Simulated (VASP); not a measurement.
# Al3Ag (Pm-3m) in VASP: a series of runs

The runs below take Al3Ag through single point, relaxation of cell and atoms, with PBEsol+D4.

Everything below comes from runs of VASP 6.6.1. Logs are shortened: lines on timing, memory, paths and dates and some standing lists are left out, and cuts for length are marked.

### Step 1. The cell of the first run

It takes space group Pm-3m (No. 221, cubic). Conventional cell: a = 4.002 Å, b = 4.002 Å, c = 4.002 Å, α = 90.00°, β = 90.00°, γ = 90.00°. Within 3.7 Å of Al (site symmetry 4/mmm) lie 8 Al at 2.83 Å and 4 Ag at 2.83 Å. Ag (site symmetry m-3m) has 12 Al at 2.83 Å within 3.7 Å.

### Step 2. Single point, PBEsol+D4

Contents of INCAR:

```
SYSTEM = Al3Ag
PREC     = Accurate       ! precision mode
ENCUT    = 520            ! plane-wave cutoff, eV
EDIFF    = 1E-6           ! SCF threshold, eV
ISMEAR   = 1              ! smearing method
SIGMA    = 0.1            ! smearing width, eV
LREAL    = .FALSE.        ! projectors in reciprocal space
LASPH    = .TRUE.         ! aspherical terms in the spheres
NELM     = 80             ! most SCF steps
ALGO     = Normal         ! electronic algorithm
ISIF     = 2              ! what is computed and relaxed
LWAVE    = .FALSE.        ! write WAVECAR
LCHARG   = .FALSE.        ! write CHGCAR
GGA      = PS             ! functional
IVDW     = 13             ! dispersion correction
NBANDS   = 18             ! bands
```

Contents of KPOINTS:

```
regular mesh
0
G
  11 11 11
  0 0 0
```

Contents of POSCAR:

```
Al3Ag
1.0
    4.0022587838      0.0000000000      0.0000000000
    0.0000000000      4.0022587838      0.0000000000
    0.0000000000      0.0000000000      4.0022587838
Al Ag
3 1
Direct
    0.0000000000      0.5000000000      0.5000000000
    0.5000000000      0.0000000000      0.5000000000
    0.5000000000      0.5000000000      0.0000000000
    0.0000000000      0.0000000000      0.0000000000
```

Potentials or basis: VASP PAW PBE potentials, release 64 (Al, Ag).

Command:

```console
cat potpaw_PBE.64/Al/POTCAR potpaw_PBE.64/Ag/POTCAR > POTCAR
mpirun -np 1 vasp_std > vasp.out
```

OUTCAR:

```text
SYSTEM = Al3Ag
   PREC = Accurate
   ENCUT = 520
   EDIFF = 1E-6
   ISMEAR = 1
   LREAL = .FALSE.
   LASPH = .TRUE.
   NELM = 80
   ISIF = 2
   GGA = PS
   IVDW = 13

 ion  position               nearest neighbor table
   1  0.000  0.500  0.500-   2 2.83   3 2.83   4 2.83   3 2.83   4 2.83   2 2.83   4 2.83   4 2.83
                             2 2.83   3 2.83   3 2.83   2 2.83
   2  0.500  0.000  0.500-   1 2.83   3 2.83   4 2.83   3 2.83   4 2.83   1 2.83   3 2.83   3 2.83
                             1 2.83   4 2.83   4 2.83   1 2.83
   3  0.500  0.500  0.000-   1 2.83   2 2.83   4 2.83   1 2.83   2 2.83   2 2.83   4 2.83   2 2.83
                             1 2.83   4 2.83   1 2.83   4 2.83
   4  0.000  0.000  0.000-   1 2.83   2 2.83   3 2.83   1 2.83   2 2.83   1 2.83   3 2.83   1 2.83
                             2 2.83   3 2.83   2 2.83   3 2.83

  LATTYP: Found a simple cubic cell.
 ALAT       =     4.0022587838

  Lattice vectors:

 A1 = (   4.0022587838,   0.0000000000,   0.0000000000)
 A2 = (   0.0000000000,   4.0022587838,   0.0000000000)
 A3 = (   0.0000000000,   0.0000000000,   4.0022587838)

Analysis of symmetry for initial positions (statically):
=====================================================================
 Subroutine PRICEL returns:
 Original cell was already a primitive cell.

 Routine SETGRP: Setting up the symmetry group for a
 simple cubic supercell.

 Subroutine GETGRP returns: Found 48 space group operations
 (whereof 48 operations were pure point group operations)
 out of a pool of 48 trial point group operations.

The static configuration has the point symmetry O_h .

Analysis of symmetry for dynamics (positions and initial velocities):
=====================================================================
 Subroutine PRICEL returns:
 Original cell was already a primitive cell.

 Routine SETGRP: Setting up the symmetry group for a
 simple cubic supercell.

 Subroutine GETGRP returns: Found 48 space group operations
 (whereof 48 operations were pure point group operations)
 out of a pool of 48 trial point group operations.

The dynamic configuration has the point symmetry O_h .

 Subroutine INISYM returns: Found 48 space group operations
 (whereof 48 operations are pure point group operations),
 and found     1 'primitive' translations

----------------------------------------------------------------------------------------

                                     Primitive cell

  volume of cell :      64.1085

  direct lattice vectors                    reciprocal lattice vectors
[... 96 lines left out ...]
   NFREE  =      0    steps in history (QN), initial steepest desc. (CG)
   ISIF   =      2    stress and relaxation
   ISYM   =      2    0-nonsym 1-usesym 2-fastsym
   POTIM  = 0.5000    time-step for ionic-motion
   TEBEG  =    0.0;   TEEND  =   0.0 temperature during run
   PSTRESS=    0.0 pullay stress
   NELECT =      20.0000    total number of electrons
   NUPDOWN=      -1.0000    fix difference up-down
   EMIN   =  10.00;   EMAX   =-10.00  energy-range for DOS
   EFERMI =   0.00;   METHOD = LEGACY
   ISMEAR =     1;   SIGMA  =   0.10  broadening in eV -4-tet -1-fermi 0-gaus
   EFERMI_NEDOS =   21; number of points for ismear=-14 and -15
   IALGO  =     38    algorithm
   IMIX   =      4    mixing-type and parameters
     AMIX     =   0.40;   BMIX     =  1.00
     AMIX_MAG =   1.60;   BMIX_MAG =  1.00
  volume/ion in A,a.u.               =      16.03       108.16
  Fermi-wavevector in a.u.,A,eV,Ry     =   1.110315  2.098192 16.773264  1.232800
  Thomas-Fermi vector in A             =   2.246865
   LORBIT       =      0    0 simple, 1 ext, 2 COOP (PROOUT), +10 PAW based schemes
   GGA     = PS    functional components
   LHFCALC =     F    Hartree Fock is set to
   AEXX    =    0.0000 exact exchange contribution
   IVDW    =    13    specifies the selected vdW correction
   LEPSILON=     F    determine dielectric tensor
   LRPA    =     F    only Hartree local field effects (RPA)
 non-spin polarized calculation
 Methfessel and Paxton  Order N= 1 SIGMA  =   0.10
  energy-cutoff  :      520.00
  volume of cell :       64.11
 maximum number of plane-waves:      1759
 NGX is ok and might be reduce to    30
   NGX = 15   NGY = 15   NGZ = 15

 number of electron      19.9999991 magnetization

 Free energy of the ion-electron system (eV)
  ---------------------------------------------------
  ext. energy  EPLUGINS =         0.00000000
  ---------------------------------------------------
  free energy    TOTEN  =       -15.48510389 eV

  energy without entropy =      -15.48397106  energy(sigma->0) =      -15.48472628

 E-fermi :   8.8158     XC(G=0): -10.9727

 val. band max:        8.8039417969   @ k =   0.3636   0.1818   0.1818
 cond. band min:       8.8176491987   @ k =   0.4545   0.0909   0.0909
 fundamental gap:      0.0137074018
 Fermi energy:         8.8157594549

 k-point     1 :       0.0000    0.0000    0.0000
  band No.  band energies     occupation
      1      -2.1921      2.00000
      2       2.3862      2.00000
      3       2.3862      2.00000
      4       3.1490      2.00000
      5       3.1490      2.00000
      6       3.1490      2.00000
[... 481 lines left out ...]
      5       2.8742      2.00000
      6       3.1081      2.00000
[... 10 lines left out ...]
     17      14.8041      0.00000
     18      16.1222      0.00000

 [... further k-points ...]

------------------------ aborting loop because EDIFF is reached ----------------------------------------

  DFT-D4 for vdW energy calculation

  Edisp (eV):   -0.95670

  FORCE on cell =-STRESS in cart. coord.  units (eV):
  Direction    XX          YY          ZZ          XY          YZ          ZX
  --------------------------------------------------------------------------------------
  -------------------------------------------------------------------------------------
  Total       0.00162     0.00162     0.00162     0.00000     0.00000    -0.00000
  in kB       0.04047     0.04047     0.04047     0.00000     0.00000    -0.00000
  external pressure =        0.04 kB  Pullay stress =        0.00 kB

 VOLUME and BASIS-vectors are now :
 -----------------------------------------------------------------------------
  energy-cutoff  :      520.00
  volume of cell :       64.11
      direct lattice vectors                 reciprocal lattice vectors
     4.002258784  0.000000000  0.000000000     0.249858906  0.000000000  0.000000000
     0.000000000  4.002258784  0.000000000     0.000000000  0.249858906  0.000000000
     0.000000000  0.000000000  4.002258784     0.000000000  0.000000000  0.249858906

 POSITION                                       TOTAL-FORCE (eV/Angst)
 -----------------------------------------------------------------------------------
      0.00000      2.00113      2.00113         0.000000      0.000000      0.000000
      2.00113      0.00000      2.00113         0.000000      0.000000      0.000000
      2.00113      2.00113      0.00000         0.000000      0.000000      0.000000
      0.00000      0.00000      0.00000         0.000000      0.000000      0.000000
 -----------------------------------------------------------------------------------
    total drift:                                0.000000     -0.000000      0.000000

  FREE ENERGIE OF THE ION-ELECTRON SYSTEM (eV)
  ---------------------------------------------------
  free  energy   TOTEN  =       -16.4418029979 eV

  energy  without entropy=      -16.4406701672  energy(sigma->0) =      -16.44142539
```

stdout:

```text
POSCAR found type information on POSCAR AlAg
 POSCAR found :  2 types and       4 ions
 scaLAPACK will be used
 -----------------------------------------------------------------------------
|                                                                             |
|                                                                             |
|     You enforced a specific xc type in the INCAR file but a different       |
|     I HOPE YOU KNOW WHAT YOU ARE DOING!                                     |
|                                                                             |
 -----------------------------------------------------------------------------

 LDA part: xc-table for (Slater+PW92), standard interpolation
 POSCAR, INCAR and KPOINTS ok, starting setup
 FFT: planning ... GRIDC
 FFT: planning ... GRID_SOFT
 FFT: planning ... GRID
 WAVECAR not read
 entering main loop
```

It took 40 s on 1 thread of Intel Xeon Platinum 8488C (Sapphire Rapids), shared host; peak memory 0.2 GiB.

Results:

| Property | Result |
| --- | --- |
| Free energy | -16.4418 eV |
| Pressure | 0.0 GPa |
| Band gap on the k mesh | zero (band 10 reaches 10.80 eV, above the bottom of band 11 at 6.76 eV) |
| Dispersion energy per atom | -0.239 eV |

Levels at points of the mesh, in eV from the Fermi level:
```tsv
k point	band 8	band 9	band 10	band 11	band 12	band 13
(0.00, 0.00, 0.00)	-2.44	-2.44	-0.30	0.57	0.57	5.52
```

Caveat: the PAW data sets were made with another functional, which shifts forces and pressure a little; pairwise dispersion overbinds metals, which lowers pressure and volume.

### Step 3. Relaxation of cell and atoms, PBEsol+D4

This run uses another cell than the first one, of 17.00 Å³/atom, 1.061 times its volume.

Contents of INCAR:

```
SYSTEM = Al3Ag
PREC = Accurate
ENCUT = 600
EDIFF = 1E-6
ISMEAR = 1
SIGMA = 0.1
LREAL = .False.
LASPH = .True.
NELM = 100
ALGO = Normal
ISIF = 3
LWAVE = .False.
LCHARG = .False.
GGA = PS
IVDW = 13
IBRION = 2
NSW = 80
EDIFFG = -0.03
```

Contents of KPOINTS:

```
Automatic mesh
0
Gamma
  11 11 11
  0 0 0
```

Contents of POSCAR:

```
Al3Ag
1.0
    4.0815130000      0.0000000000      0.0000000000
    0.0000000000      4.0815130000      0.0000000000
    0.0000000000      0.0000000000      4.0815130000
Al Ag
3 1
Direct
    0.0000000000      0.5000000000      0.5000000000
    0.5000000000      0.0000000000      0.5000000000
    0.5000000000      0.5000000000      0.0000000000
    0.0000000000      0.0000000000      0.0000000000
```

Potentials or basis: VASP PAW PBE potentials, release 64 (Al, Ag).

Command:

```console
cat potpaw_PBE.64/Al/POTCAR potpaw_PBE.64/Ag/POTCAR > POTCAR
mpirun -np 1 vasp_std > vasp.out
```

Wall time 85 s (1 thread of Intel Xeon Platinum 8488C (Sapphire Rapids), shared host); peak memory 0.26 GiB.

The run converged. Its results:

| Item | Value |
| --- | --- |
| Free energy | -16.4428 eV |
| Relaxed volume | 16.03 Å³/atom |
| Relaxed cell | a = 4.002 Å, b = 4.002 Å, c = 4.002 Å, α = 90.00°, β = 90.00°, γ = 90.00° |
| Space group after relaxing (to 0.05 Å) | Pm-3m (No. 221) |
| Energy gained by relaxing | 16.1 meV/atom |
| Ionic steps | 3 |
| Pressure after relaxing | 0.0 GPa |
| Band gap on the k mesh | zero (band 10 reaches 10.80 eV, above the bottom of band 11 at 6.76 eV) |
| Dispersion energy per atom | -0.239 eV |

Step by step:
```csv
step,energy change (eV),largest force (eV/Å),pressure (GPa),volume (Å³)
1,0.0000,0.0000,-5.04,67.99
2,-0.0569,0.0000,2.02,62.87
3,-0.0645,0.0000,-0.05,64.11
```

Final structure:
```
CELL_PARAMETERS angstrom
4.00222 0.00000 0.00000
0.00000 4.00222 0.00000
0.00000 0.00000 4.00222
ATOMIC_POSITIONS crystal
Al 0.00000 0.50000 0.50000
Al 0.50000 0.00000 0.50000
Al 0.50000 0.50000 0.00000
Ag 0.00000 0.00000 0.00000
```

Levels at points of the mesh, in eV from the Fermi level:
```tsv
k point	band 7	band 8	band 9	band 10	band 11	band 12	band 13	band 14
(0.00, 0.00, 0.00)	-2.44	-2.44	-2.44	-0.30	0.57	0.57	5.52	5.52
```

Caveat: the PAW data sets were made with another functional, which shifts forces and pressure a little; pairwise dispersion overbinds metals, which lowers pressure and volume.
